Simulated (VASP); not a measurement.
## Lattice of LaP across functionals and dispersion corrections

Aim: relax LaP at several levels and hold each cell against experiment. The levels: PBEsol, LDA, PBE, r2SCAN and PBEsol + D3(BJ). The start is a cell from a database of measured crystal structures.

Main program and level: VASP 6.6.1; PBEsol; plane waves and PAW (La, P), in the first sound run; inputs show where later runs differ.

### 1. The structure

Before any relaxation, the start is as follows. The structure is cubic, space group Fm-3m (No. 225). Conventional cell: a = 6.025 Å, b = 6.025 Å, c = 6.025 Å, α = 90.00°, β = 90.00°, γ = 90.00°. Nearest to La lie 6 P at 3.01 Å. Nearest to P lie 6 La at 3.01 Å. Farther neighbours are not listed.

### 2. Relaxation with PBEsol

Properties are meant for the cell that this level of theory prefers, so cell and atoms are relaxed first (ISIF = 3) until forces and stress are small; EDIFFG sets the threshold. PBEsol restores the gradient expansion of exchange and is tuned for the cells of solids.

Input file INCAR:

```
SYSTEM = LaP
PREC = Accurate
ENCUT = 520
EDIFF = 1E-06
NELM = 100
ISMEAR = -1
SIGMA = 0.05
LREAL = .FALSE.
ALGO = Normal
GGA = PS
NBANDS = 14
LASPH = .TRUE.
LORBIT = 11
LWAVE = .FALSE.
LCHARG = .FALSE.
KPAR = 2
IBRION = 2
NSW = 60
ISIF = 3
EDIFFG = -0.01
```

Input file POSCAR:

```
LaP
1.0
    0.0000000000      3.0125000000      3.0125000000
    3.0125000000      0.0000000000      3.0125000000
    3.0125000000      3.0125000000      0.0000000000
La P
1 1
Direct
    0.0000000000      0.0000000000      0.0000000000
    0.5000000000      0.5000000000      0.5000000000
```

Input file KPOINTS:

```
Automatic mesh
0
Gamma
8 8 8
0 0 0
```

Potentials, in the order of the species: La and P (PBE family, release 64).

Run with:

```bash
> mpirun -np 2 vasp_std
```

The log of the run:

```text
[banner, memory and clock lines left out]
running    2 mpi-ranks, on    1 nodes
 distrk:  each k-point on    1 cores,    2 groups
 distr:  one band on    1 cores,    1 groups

 POSCAR found type information on POSCAR LaP
 POSCAR found :  2 types and       2 ions
|                                                                             |
|               ----> ADVICE to this user running VASP <----                  |
|                                                                             |
|     You enforced a specific xc type in the INCAR file but a different       |
|     [... a line on the potential file left out ...]
|     I HOPE YOU KNOW WHAT YOU ARE DOING!                                     |
|                                                                             |

 LDA part: xc-table for (Slater+PW92), standard interpolation
 POSCAR, INCAR and KPOINTS ok, starting setup
 FFT: planning ... GRIDC
 FFT: planning ... GRID_SOFT
 FFT: planning ... GRID
 WAVECAR not read
 entering main loop
       N       E                     dE             d eps       ncg     rms          rms(c)
DAV:   1     0.131039543365E+03    0.13104E+03   -0.57424E+03   820   0.148E+03
DAV:   2     0.521168831890E+00   -0.13052E+03   -0.12213E+03  1036   0.211E+02
DAV:   3    -0.138932480512E+02   -0.14414E+02   -0.13790E+02  1204   0.105E+02
DAV:   4    -0.144959870470E+02   -0.60274E+00   -0.59929E+00  1482   0.188E+01
DAV:   5    -0.145301671087E+02   -0.34180E-01   -0.34155E-01  1252   0.369E+00    0.393E+00
DAV:   6    -0.142318583994E+02    0.29831E+00   -0.11781E+00  1354   0.498E+00    0.262E+00
DAV:   7    -0.142185692318E+02    0.13289E-01   -0.67432E-02  1374   0.166E+00    0.123E+00
DAV:   8    -0.142175837197E+02    0.98551E-03   -0.21640E-02  1268   0.164E+00    0.211E-01
DAV:   9    -0.142181227505E+02   -0.53903E-03   -0.21803E-03  1474   0.416E-01    0.175E-01
DAV:  10    -0.142189256302E+02   -0.80288E-03   -0.59312E-03  1230   0.747E-01    0.586E-02
DAV:  11    -0.142187965254E+02    0.12910E-03   -0.15390E-03  1478   0.419E-01    0.430E-02
DAV:  12    -0.142188610617E+02   -0.64536E-04   -0.21571E-04  1326   0.100E-01    0.336E-02
DAV:  13    -0.142188872543E+02   -0.26193E-04   -0.17240E-04  1280   0.893E-02    0.162E-02
DAV:  14    -0.142188922695E+02   -0.50152E-05   -0.68703E-05  1436   0.625E-02    0.593E-03
DAV:  15    -0.142188923096E+02   -0.40151E-07   -0.52605E-06  1368   0.159E-02
   1 F= -.14218892E+02 E0= -.14217509E+02  d E =-.142189E+02
 curvature:   0.00 expect dE= 0.000E+00 dE for cont linesearch  0.000E+00
 trial: gam= 0.00000 g(F)=  0.178E-60 g(S)=  0.264E-01 ort = 0.000E+00 (trialstep = 0.100E+01)
 search vector abs. value=  0.264E-01
 bond charge predicted
       N       E                     dE             d eps       ncg     rms          rms(c)
DAV:   1    -0.143564480254E+02   -0.13756E+00   -0.43148E+00  1082   0.197E+01    0.184E+00
DAV:   2    -0.142547875840E+02    0.10166E+00   -0.27886E-01  1274   0.734E+00    0.922E-01
DAV:   3    -0.142203621064E+02    0.34425E-01   -0.17474E-01  1314   0.430E+00    0.300E-01
DAV:   4    -0.142205344510E+02   -0.17234E-03   -0.12257E-02  1398   0.117E+00    0.187E-01
DAV:   5    -0.142207357100E+02   -0.20126E-03   -0.92766E-04  1376   0.263E-01    0.125E-01
DAV:   6    -0.142209995343E+02   -0.26382E-03   -0.89428E-04  1346   0.286E-01    0.165E-02
DAV:   7    -0.142210058343E+02   -0.63000E-05   -0.62536E-05  1372   0.584E-02    0.161E-02
DAV:   8    -0.142210102884E+02   -0.44541E-05   -0.25695E-05  1224   0.437E-02    0.347E-03
DAV:   9    -0.142210110650E+02   -0.77665E-06   -0.67080E-06  1440   0.205E-02
   2 F= -.14221011E+02 E0= -.14219322E+02  d E =-.211876E-02
 trial-energy change:   -0.002119  1 .order   -0.001745   -0.026375    0.022885
 step:   0.5467(harm=  0.5354)  dis= 0.00000  next Energy=   -14.226163 (dE=-0.727E-02)
 bond charge predicted
       N       E                     dE             d eps       ncg     rms          rms(c)
DAV:   1    -0.142543203066E+02   -0.33310E-01   -0.87138E-01  1066   0.862E+00    0.844E-01
DAV:   2    -0.142326794444E+02    0.21641E-01   -0.68254E-02  1348   0.361E+00    0.407E-01
DAV:   3    -0.142261963481E+02    0.64831E-02   -0.33827E-02  1354   0.191E+00    0.123E-01
DAV:   4    -0.142261602790E+02    0.36069E-04   -0.14097E-03  1414   0.358E-01    0.811E-02
DAV:   5    -0.142261899799E+02   -0.29701E-04   -0.22452E-04  1400   0.126E-01    0.557E-02
DAV:   6    -0.142261982732E+02   -0.82933E-05   -0.38101E-05  1506   0.465E-02    0.361E-02
DAV:   7    -0.142262005453E+02   -0.22722E-05   -0.79619E-05  1196   0.885E-02    0.336E-03
DAV:   8    -0.142262007223E+02   -0.17700E-06   -0.11773E-05  1436   0.254E-02    0.198E-03
DAV:   9    -0.142262008257E+02   -0.10340E-06   -0.34802E-07   738   0.594E-03
   3 F= -.14226201E+02 E0= -.14224600E+02  d E =-.730852E-02
 curvature:  -0.27 expect dE=-0.760E-08 dE for cont linesearch -0.760E-08
 trial: gam=-0.00104 g(F)=  0.316E-64 g(S)=  0.284E-07 ort = 0.274E-04 (trialstep = 0.909E+00)
 search vector abs. value=  0.100E-09
 reached required accuracy - stopping structural energy minimisation
```

It took 21 s on 2 MPI ranks of Intel Xeon 6975P-C (Granite Rapids), shared host; peak memory 0.38 GiB; 35 s of CPU time.

The logs omit lines about the potential files and the build; timing stands in the text.

Parts of OUTCAR (step 2):

```text
ion  position               nearest neighbor table
   1  0.000  0.000  0.000-   2 3.01   2 3.01   2 3.01   2 3.01   2 3.01   2 3.01
   2  0.500  0.500  0.500-   1 3.01   1 3.01   1 3.01   1 3.01   1 3.01   1 3.01

  LATTYP: Found a face centered cubic cell.
 ALAT       =     6.0250000000

 Subroutine GETGRP returns: Found 48 space group operations
 (whereof 48 operations were pure point group operations)

The static configuration has the point symmetry O_h .

 Found     29 irreducible k-points:

   k-points           NKPTS =     29   k-points in BZ     NKDIM =     29   number of bands    NBANDS=     14

   dimension x,y,z NGX =    32 NGY =   32 NGZ =   32
   dimension x,y,z NGXF=    64 NGYF=   64 NGZF=   64

   ENCUT  =  520.0 eV  38.22 Ry    6.18 a.u.   7.92  7.92  7.92*2*pi/ulx,y,z

   NELECT =      16.0000    total number of electrons

 k-points in reciprocal lattice and weights: Automatic mesh
   0.00000000  0.00000000  0.00000000       0.002
   0.12500000  0.00000000  0.00000000       0.016
   0.25000000  0.00000000  0.00000000       0.016
   0.37500000  0.00000000  0.00000000       0.016
   0.50000000  0.00000000  0.00000000       0.008
   0.12500000  0.12500000  0.00000000       0.012
   0.25000000  0.12500000  0.00000000       0.047
   0.37500000  0.12500000  0.00000000       0.047
   0.50000000  0.12500000  0.00000000       0.047
[...]
-0.37500000  0.50000000  0.12500000       0.023
  -0.25000000  0.50000000  0.25000000       0.012

 average (electrostatic) potential at core
       1 -96.3709       2 -80.1862

 E-fermi :   6.5670

 k-point     1 :       0.0000    0.0000    0.0000
  band No.  band energies     occupation
      1     -25.0493      2.00000
      2      -8.5705      2.00000
      3      -8.5705      2.00000
      4      -8.5705      2.00000
      5      -2.6336      2.00000
      6       6.6922      0.15105
      7       6.6922      0.15105
      8       6.6922      0.15105
      9       8.3112      0.00000
     10       8.3112      0.00000
    ...

 k-point     2 :       0.1250    0.0000    0.0000
  band No.  band energies     occupation
    ...
      4      -8.5789      2.00000
      5      -2.4082      2.00000
      6       5.9856      1.99998
      7       6.2369      1.99729
      8       6.2369      1.99729
      9       8.3417      0.00000
     10       8.5373      0.00000
     11       8.5373      0.00000
     12       9.5262      0.00000
     13       9.5262      0.00000
    ...

 k-point     3 :       0.2500    0.0000    0.0000
  band No.  band energies     occupation
    ...
      4      -8.5990      2.00000
      5      -1.8635      2.00000
      6       4.7866      2.00000
      7       5.5242      2.00000
      8       5.5242      2.00000
      9       8.5036      0.00000
     10       9.0372      0.00000
     11       9.0372      0.00000
     12       9.7625      0.00000
     13       9.7625      0.00000
    ...

  Total       -0.0006264     -0.0006264     -0.0006264      0.0000000      0.0000000     -0.0000000
  in kB       -0.0188004     -0.0188004     -0.0188004      0.0000000      0.0000000     -0.0000000
  external PRESSURE =      -0.0188004 kB  Pullay stress =       0.0000000 kB

  energy-cutoff  :      520.00
  volume of cell :       53.38
      direct lattice vectors                 reciprocal lattice vectors
     0.000000000  2.988516169  2.988516169    -0.167307109  0.167307109  0.167307109
     2.988516169  0.000000000  2.988516169     0.167307109 -0.167307109  0.167307109
     2.988516169  2.988516169  0.000000000     0.167307109  0.167307109 -0.167307109

 POSITION                                       TOTAL-FORCE (eV/Angst)
 -----------------------------------------------------------------------------------
      0.00000      0.00000      0.00000        -0.000000     -0.000000      0.000000
      2.98852      2.98852      2.98852         0.000000      0.000000     -0.000000
 -----------------------------------------------------------------------------------
    total drift:                                0.000000     -0.000000     -0.000000

  FREE ENERGIE OF THE ION-ELECTRON SYSTEM (eV)
  ---------------------------------------------------
  free  energy   TOTEN  =       -14.2262008257 eV

  energy  without entropy=      -14.2229982278  energy(sigma->0) =      -14.22459953

 reached required accuracy - stopping structural energy minimisation

 total charge
# of ion       s       p       d       f       tot
--------------------------------------------------
    1        2.034   5.651   0.699   0.129   8.513
    2        1.038   1.499   0.000   0.000   2.537
--------------------------------------------------
tot          3.072   7.151   0.699   0.129  11.050

[... 3 further parts left out ...]
```

The k-mesh is coarse for a metal. The PAW data sets were made with PBE, which is usual practice but a small mismatch for other functionals. The run keeps the 48 symmetry operations of its start, so it cannot find a distortion of lower symmetry.

Relaxation path:

| step | energy less that of the first step (eV) | largest force (eV/Å) | pressure (GPa) | volume (Å³) |
| --- | --- | --- | --- | --- |
| 1 | 0.0000 | 0.0000 | -1.77 | 54.68 |
| 2 | -0.0021 | 0.0000 | 1.60 | 52.32 |
| 3 | -0.0073 | 0.0000 | 0.00 | 53.38 |

| conventional cell, symmetrised | before | after | change |
| --- | --- | --- | --- |
| a (Å) | 6.025 | 5.977 | -0.8 % |
| b (Å) | 6.025 | 5.977 | -0.8 % |
| c (Å) | 6.025 | 5.977 | -0.8 % |
| volume (Å³/atom) | 27.34 | 26.69 | -2.4 % |

The relaxed structure:

```xyz
2
Lattice="0.0000 2.9885 2.9885 2.9885 0.0000 2.9885 2.9885 2.9885 0.0000" Properties=species:S:1:pos:R:3 pbc="T T T"
La    0.0000    0.0000    0.0000
P     2.9885    2.9885    2.9885
```

This step gave:

- electrons: 16
- bands: 14
- irreducible k-points: 29
- symmetry operations: 48
- free energy (TOTEN): -14.23 eV
- energy at zero smearing: -14.22 eV
- Fermi energy: 6.567 eV
- pressure: -0.001880 GPa
- metallic: yes
- SCF cycles over all ionic steps: 33

It ends with forces that vanish by symmetry and a pressure of 0.00 GPa. The volume lies -2.4 % from that of the database's start, which holds the thermal and zero-point expansion of its experiment. The conventional cell has a = 5.977 Å.

(Part 1 of 3 ends here.)

[Lines on the potential files, build, host, timing and source positions are cut from VASP's logs without a mark.]

[Logs are printed without paths, hosts, clocks, repeated set-up lines and the standing remarks that a program may print on its own settings, such as how far it seeks lower states.]

[Hosts, paths, dates, database ids (printed as entryN), source tags and the programs' standing remarks are cut or masked in the printed files.]

[A measured line is paired with the nearest computed mode of its activity, which favours agreement.]

[In band tables of VASP the shares of atoms and orbitals are scaled to a sum of 1 inside the atoms' spheres.]
